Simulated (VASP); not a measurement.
# NaMgF3 (Neighborite) (Pm-3m) in VASP: further runs

Runs on NaMgF3 (Neighborite). Level: PBEsol. Tasks: relaxation of cell and atoms.

Program: VASP 6.6.1. These are calculated values, not measurements. Logs are shortened: lines on timing, memory, paths and dates and some standing lists are left out, and cuts for length are marked.

### 1 The crystal as given

The structure is cubic, space group Pm-3m (No. 221). Conventional cell: a = 3.876 Å, b = 3.876 Å, c = 3.876 Å, α = 90.00°, β = 90.00°, γ = 90.00°. Around Na (site symmetry m-3m) lie 12 F at 2.74 Å. Mg (site symmetry m-3m) is surrounded by 6 F at 1.94 Å. Around F (site symmetry 4/mmm) lie 2 Mg at 1.94 Å.

### 2 Relaxation of cell and atoms, PBEsol, target pressure -2 GPa, at which the enthalpy is minimised

INCAR reads:

```
SYSTEM = NaMgF3
PREC = Accurate
ENCUT = 600
EDIFF = 1E-7
ISMEAR = 0
SIGMA = 0.01
LREAL = .False.
LASPH = .True.
NELM = 60
ALGO = Normal
ISIF = 3
LWAVE = .False.
LCHARG = .False.
GGA = PS
IBRION = 2
NSW = 80
EDIFFG = -0.1
PSTRESS = -20.0
```

KPOINTS reads:

```
Automatic mesh
0
Gamma
  6 6 6
  0 0 0
```

POSCAR reads:

```
NaMgF3
1.0
    3.8760000000      0.0000000000      0.0000000000
    0.0000000000      3.8760000000      0.0000000000
    0.0000000000      0.0000000000      3.8760000000
Na Mg F
1 1 3
Direct
    0.0000000000      0.0000000000      0.0000000000
    0.5000000000      0.5000000000      0.5000000000
    0.5000000000      0.5000000000      0.0000000000
    0.0000000000      0.5000000000      0.5000000000
    0.5000000000      0.0000000000      0.5000000000
```

Potentials or basis: VASP PAW PBE potentials, release 64 (Na_pv, Mg, F).

Run with:

```console
> cat potpaw_PBE.64/Na_pv/POTCAR potpaw_PBE.64/Mg/POTCAR potpaw_PBE.64/F/POTCAR > POTCAR
> mpirun -np 1 vasp_std > vasp.out
```

OUTCAR:

```text
SYSTEM = NaMgF3
   PREC = Accurate
   ENCUT = 600
   EDIFF = 1E-7
   ISMEAR = 0
   LREAL = .False.
   LASPH = .True.
   NELM = 60
   ISIF = 3
   GGA = PS
   IBRION = 2
   NSW = 80
   EDIFFG = -0.1
   PSTRESS = -20.0

 ion  position               nearest neighbor table
   1  0.000  0.000  0.000-
   2  0.500  0.500  0.500-   3 1.94   4 1.94   5 1.94   3 1.94   5 1.94   4 1.94
   3  0.500  0.500  0.000-   2 1.94   2 1.94
   4  0.000  0.500  0.500-   2 1.94   2 1.94
   5  0.500  0.000  0.500-   2 1.94   2 1.94

  LATTYP: Found a simple cubic cell.
 ALAT       =     3.8760000000

  Lattice vectors:

 A1 = (   3.8760000000,   0.0000000000,   0.0000000000)
 A2 = (   0.0000000000,   3.8760000000,   0.0000000000)
 A3 = (   0.0000000000,   0.0000000000,   3.8760000000)

Analysis of symmetry for initial positions (statically):
=====================================================================
 Subroutine PRICEL returns:
 Original cell was already a primitive cell.

 Routine SETGRP: Setting up the symmetry group for a
 simple cubic supercell.

 Subroutine GETGRP returns: Found 48 space group operations
 (whereof 48 operations were pure point group operations)
 out of a pool of 48 trial point group operations.

The static configuration has the point symmetry O_h .

Analysis of symmetry for dynamics (positions and initial velocities):
=====================================================================
 Subroutine PRICEL returns:
 Original cell was already a primitive cell.

 Routine SETGRP: Setting up the symmetry group for a
 simple cubic supercell.

 Subroutine GETGRP returns: Found 48 space group operations
 (whereof 48 operations were pure point group operations)
 out of a pool of 48 trial point group operations.

The dynamic configuration has the point symmetry O_h .

 Subroutine INISYM returns: Found 48 space group operations
 (whereof 48 operations are pure point group operations),
 and found     1 'primitive' translations

----------------------------------------------------------------------------------------

                                     Primitive cell

  volume of cell :      58.2306

  direct lattice vectors                    reciprocal lattice vectors
     3.876000000  0.000000000  0.000000000     0.257997936  0.000000000  0.000000000
     0.000000000  3.876000000  0.000000000     0.000000000  0.257997936  0.000000000
     0.000000000  0.000000000  3.876000000     0.000000000  0.000000000  0.257997936

  length of vectors
     3.876000000  3.876000000  3.876000000     0.257997936  0.257997936  0.257997936

  position of ions in fractional coordinates (direct lattice)
     0.000000000  0.000000000  0.000000000
     0.500000000  0.500000000  0.500000000
     0.500000000  0.500000000  0.000000000
     0.000000000  0.500000000  0.500000000
     0.500000000  0.000000000  0.500000000

  ion indices of the primitive-cell ions
   primitive index   ion index
                 1           1
                 2           2
                 3           3
                 4           4
                 5           5

----------------------------------------------------------------------------------------

 KPOINTS: Automatic mesh

Automatic generation of k-mesh.
 Grid dimensions read from file:
 generate k-points for:    6    6    6
[... 65 lines left out ...]
   ISIF   =      3    stress and relaxation
   ISYM   =      2    0-nonsym 1-usesym 2-fastsym
   POTIM  = 0.5000    time-step for ionic-motion
   TEBEG  =    0.0;   TEEND  =   0.0 temperature during run
   PSTRESS=  -20.0 pullay stress
   NELECT =      30.0000    total number of electrons
   NUPDOWN=      -1.0000    fix difference up-down
   EMIN   =  10.00;   EMAX   =-10.00  energy-range for DOS
   EFERMI =   0.00;   METHOD = LEGACY
   ISMEAR =     0;   SIGMA  =   0.01  broadening in eV -4-tet -1-fermi 0-gaus
   EFERMI_NEDOS =   21; number of points for ismear=-14 and -15
   IALGO  =     38    algorithm
   IMIX   =      4    mixing-type and parameters
     AMIX     =   0.40;   BMIX     =  1.00
     AMIX_MAG =   1.60;   BMIX_MAG =  1.00
  volume/ion in A,a.u.               =      11.65        78.59
  Fermi-wavevector in a.u.,A,eV,Ry     =   1.312396  2.480068 23.434438  1.722383
  Thomas-Fermi vector in A             =   2.442791
   LORBIT       =      0    0 simple, 1 ext, 2 COOP (PROOUT), +10 PAW based schemes
   GGA     = PS    functional components
   LHFCALC =     F    Hartree Fock is set to
   AEXX    =    0.0000 exact exchange contribution
   IVDW    =     0    specifies the selected vdW correction
   LEPSILON=     F    determine dielectric tensor
   LRPA    =     F    only Hartree local field effects (RPA)
 conjugate gradient relaxation of ions
 non-spin polarized calculation
 Gauss-broadening in eV      SIGMA  =   0.01
  energy-cutoff  :      600.00
  volume of cell :       58.23
 maximum number of plane-waves:      1980
 NGX is ok and might be reduce to    32
   NGX = 15   NGY = 15   NGZ = 15

--------------------------------------- Ionic step        1  -------------------------------------------

 number of electron      29.9999963 magnetization

 Free energy of the ion-electron system (eV)
  ---------------------------------------------------
  ext. energy  EPLUGINS =         0.00000000
  ---------------------------------------------------
  free energy    TOTEN  =       -25.01865815 eV

  energy without entropy =      -25.01865815  energy(sigma->0) =      -25.01865815

------------------------ aborting loop because EDIFF is reached ----------------------------------------

  FORCE on cell =-STRESS in cart. coord.  units (eV):
  Direction    XX          YY          ZZ          XY          YZ          ZX
  --------------------------------------------------------------------------------------
  -------------------------------------------------------------------------------------
  Total        0.4517093      0.4517093      0.4517093      0.0000000      0.0000000      0.0000000
  in kB       12.4284893     12.4284893     12.4284893      0.0000000      0.0000000      0.0000000
  external PRESSURE =      32.4284893 kB  Pullay stress =     -20.0000000 kB

 VOLUME and BASIS-vectors are now :
 -----------------------------------------------------------------------------
  energy-cutoff  :      600.00
  volume of cell :       58.23
      direct lattice vectors                 reciprocal lattice vectors
     3.876000000  0.000000000  0.000000000     0.257997936  0.000000000  0.000000000
     0.000000000  3.876000000  0.000000000     0.000000000  0.257997936  0.000000000
     0.000000000  0.000000000  3.876000000     0.000000000  0.000000000  0.257997936

 POSITION                                       TOTAL-FORCE (eV/Angst)
 -----------------------------------------------------------------------------------
      0.00000      0.00000      0.00000         0.000000      0.000000      0.000000
      1.93800      1.93800      1.93800         0.000000      0.000000      0.000000
      1.93800      1.93800      0.00000         0.000000      0.000000      0.000000
      0.00000      1.93800      1.93800         0.000000      0.000000      0.000000
      1.93800      0.00000      1.93800         0.000000      0.000000      0.000000
 -----------------------------------------------------------------------------------
    total drift:                                0.000000     -0.000000     -0.000000

  FREE ENERGIE OF THE ION-ELECTRON SYSTEM (eV)
  ---------------------------------------------------
  free  energy   TOTEN  =       -25.0186581469 eV

  energy  without entropy=      -25.0186581469  energy(sigma->0) =      -25.01865815

  enthalpy is  TOTEN    =       -25.7455515349 eV   P V=       -0.7268933880

--------------------------------------- Ionic step        2  -------------------------------------------

 number of electron      29.9999974 magnetization

 Free energy of the ion-electron system (eV)
  ---------------------------------------------------
  ext. energy  EPLUGINS =         0.00000000
  ---------------------------------------------------
  free energy    TOTEN  =       -25.01782549 eV

  energy without entropy =      -25.01782549  energy(sigma->0) =      -25.01782549

 E-fermi :  -1.5571     XC(G=0):  -9.4614

 val. band max:       -1.6263327438   @ k =   0.5000   0.5000   0.5000
 cond. band min:       4.3026895911   @ k =   0.0000   0.0000   0.0000
 fundamental gap:      5.9290223348
 Fermi energy:        -1.5570587148

 k-point     1 :       0.0000    0.0000    0.0000
  band No.  band energies     occupation
      1     -21.8627      2.00000
      2     -21.6495      2.00000
      3     -21.6495      2.00000
      4     -21.6495      2.00000
      5     -21.0477      2.00000
      6     -21.0477      2.00000
[... 417 lines left out ...]
      6     -21.2501      2.00000
[... 11 lines left out ...]
     18      11.1880      0.00000
     19      11.1880      0.00000

------------------------ aborting loop because EDIFF is reached ----------------------------------------

  FORCE on cell =-STRESS in cart. coord.  units (eV):
  Direction    XX          YY          ZZ          XY          YZ          ZX
  --------------------------------------------------------------------------------------
  -------------------------------------------------------------------------------------
  Total       -0.4877001     -0.4877001     -0.4877001      0.0000000      0.0000000     -0.0000000
  in kB      -12.9711853    -12.9711853    -12.9711853      0.0000000      0.0000000     -0.0000000
  external PRESSURE =       7.0288147 kB  Pullay stress =     -20.0000000 kB

 VOLUME and BASIS-vectors are now :
 -----------------------------------------------------------------------------
  energy-cutoff  :      600.00
  volume of cell :       60.24
      direct lattice vectors                 reciprocal lattice vectors
     3.920077038  0.000000000  0.000000000     0.255097028 -0.000000000  0.000000000
     0.000000000  3.920077038  0.000000000     0.000000000  0.255097028 -0.000000000
    -0.000000000  0.000000000  3.920077038    -0.000000000 -0.000000000  0.255097028

 POSITION                                       TOTAL-FORCE (eV/Angst)
 -----------------------------------------------------------------------------------
      0.00000      0.00000      0.00000         0.000000      0.000000      0.000000
      1.96004      1.96004      1.96004         0.000000      0.000000      0.000000
      1.96004      1.96004      0.00000         0.000000      0.000000      0.000000
      0.00000      1.96004      1.96004        -0.000000      0.000000      0.000000
      1.96004      0.00000      1.96004         0.000000     -0.000000      0.000000
 -----------------------------------------------------------------------------------
    total drift:                                0.000000     -0.000000     -0.000000

  FREE ENERGIE OF THE ION-ELECTRON SYSTEM (eV)
  ---------------------------------------------------
  free  energy   TOTEN  =       -25.0178254913 eV

  energy  without entropy=      -25.0178254913  energy(sigma->0) =      -25.01782549

  enthalpy is  TOTEN    =       -25.7698001737 eV   P V=       -0.7519746823

 reached required accuracy - stopping structural energy minimisation
```

It took 18 s on 1 thread of Intel Xeon 6975P-C (Granite Rapids), shared host; peak memory 0.19 GiB.

What came out:

- Free energy: -25.0178 eV
- Relaxed volume: 12.05 Å³/atom
- Relaxed cell: a = 3.920 Å, b = 3.920 Å, c = 3.920 Å, α = 90.00°, β = 90.00°, γ = 90.00°
- Space group after relaxing (to 0.05 Å): Pm-3m (No. 221)
- Energy change on relaxing (the enthalpy is what falls): +0.2 meV/atom
- Ionic steps: 2
- Pressure after relaxing: -1.3 GPa
- Band gap on the k mesh: 5.93 eV, indirect (least direct gap 6.38 eV)

Step by step:
| step | energy change (eV) | largest force (eV/Å) | pressure (GPa) | volume (Å³) |
| --- | --- | --- | --- | --- |
| 1 | 0.0000 | 0.0000 | 1.24 | 58.23 |
| 2 | 0.0008 | 0.0000 | -1.30 | 60.24 |

Final structure:
```
Na Mg F
1.0
     3.92008    0.00000    0.00000
     0.00000    3.92008    0.00000
     0.00000    0.00000    3.92008
Na Mg F
1 1 3
Direct
  0.00000 0.00000 0.00000
  0.50000 0.50000 0.50000
  0.50000 0.50000 0.00000
  0.00000 0.50000 0.50000
  0.50000 0.00000 0.50000
```

Caveat: the cell is relaxed towards a set pressure, so the enthalpy falls and the energy may rise; the PAW data sets were made with another functional, which shifts forces and pressure a little; the relaxation stopped at a loose force limit of 0.1 eV/Å, so its end isn't a converged minimum. Zero-point motion and thermal expansion aren't in these numbers.

[end of part 1 of 3]
